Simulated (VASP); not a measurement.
# MgH₂, molecular dynamics at constant energy: which settings are enough?

MgH₂, Pnma (no. 62), 24 atoms in the cell. PBE, molecular dynamics; PAW potentials Mg, H (PBE set). VASP 6.6.1.

Wanted: spread of the conserved energy within 1 meV/atom.

Ensemble: NVE; Temperature set (K): 600; Hydrogen mass (amu): natural.

POSCAR:
```
MgH2
1.0
    5.3007680000      0.0000000000      0.0000000000
    0.0000000000      6.2266580000      0.0000000000
    0.0000000000      0.0000000000      5.9967950000
Mg H
8 16
Direct
    0.7515160000      0.3750000000      0.8967410000
    0.7515160000      0.8750000000      0.8967410000
    0.2484840000      0.1250000000      0.1032590000
    0.2484840000      0.6250000000      0.1032590000
    0.2515160000      0.3750000000      0.6032590000
    0.2515160000      0.8750000000      0.6032590000
    0.7484840000      0.1250000000      0.3967410000
    0.7484840000      0.6250000000      0.3967410000
    0.8608970000      0.1250000000      0.0746560000
    0.8608970000      0.6250000000      0.0746560000
    0.1391030000      0.3750000000      0.9253440000
    0.1391030000      0.8750000000      0.9253440000
    0.3608970000      0.1250000000      0.4253440000
    0.3608970000      0.6250000000      0.4253440000
    0.6391030000      0.3750000000      0.5746560000
    0.6391030000      0.8750000000      0.5746560000
    0.0226060000      0.3750000000      0.3330880000
    0.0226060000      0.8750000000      0.3330880000
    0.9773940000      0.1250000000      0.6669120000
    0.9773940000      0.6250000000      0.6669120000
    0.5226060000      0.3750000000      0.1669120000
    0.5226060000      0.8750000000      0.1669120000
    0.4773940000      0.1250000000      0.8330880000
    0.4773940000      0.6250000000      0.8330880000
```

## Time step (fs)

| Time step (fs) | Spread of the conserved energy (meV/atom) | Time (s) |
|---|---|---|
| 3 | 4.7 | 27 |
| 2 | 2.1 | 40 |
| 1.5 | 1.2 | 50 |
| 1 | 0.5 | 72 |
| 0.75 | 0.3 | 87 |
| 0.5 | 0.1 | 116 |
| 0.25 (reference) | 0.0 | 220 |

## Question

The rows run from the loosest to the tightest. For each series: choose the loosest value from which every tighter one stays within the tolerance.

## Answer

- Time step (fs): 1

## All choices together

| Input | Spread of the conserved energy (meV/atom) | Time (s) |
|---|---|---|
| chosen settings | 0.5 | 72 |
| reference settings throughout | 0.0 | 220 |

The tolerance is met.

## The input

INCAR:
```
GGA      = PE             # functional
PREC     = Normal         # precision mode
ENCUT    = 250            # plane-wave cutoff, eV
EDIFF    = 1E-6           # SCF threshold, eV
NELMIN   = 4            
NELM     = 60             # most SCF steps
ALGO     = Normal         # electronic algorithm
LREAL    = Auto         
LASPH    = True           # aspherical terms in the spheres
ISMEAR   = 0              # smearing method
SIGMA    = 0.05           # smearing width, eV
ISYM     = 0            
LWAVE    = False          # write WAVECAR
LCHARG   = False          # write CHGCAR
IBRION   = 0              # ionic algorithm
NSW      = 40             # ionic steps
POTIM    = 1.0            # step
TEBEG    = 600          
MDALGO   = 1            
ANDERSEN_PROB= 0.0          
ISIF     = 2              # what is computed and relaxed
RANDOM_SEED= 183774 0 0   
KPAR     = 4             
```

KPOINTS:
```
k-points
0
Monkhorst-Pack
  2 2 2
```

Commands:
```
cat potpaw_PBE.64/Mg/POTCAR potpaw_PBE.64/H/POTCAR > POTCAR
mpirun -np 4 vasp_std > vasp.out
```

Limits: 40 fs of 24 atoms are too short for converged averages; the cell is only 5.3 Å across, so each atom moves in step with near copies of itself.

The chosen input took VASP 6.6.1 72 s on 4 cores (Intel Xeon 6975P-C (Granite Rapids)), a shared host.

## An input that fails: time step far too long

It runs to its end, but against the starting run it is off by 14.3 meV/atom in the spread of the conserved energy.

Changed tags against the starting input:
```
- NSW = 80
- POTIM = 0.5
+ NSW = 20
+ POTIM = 5
```
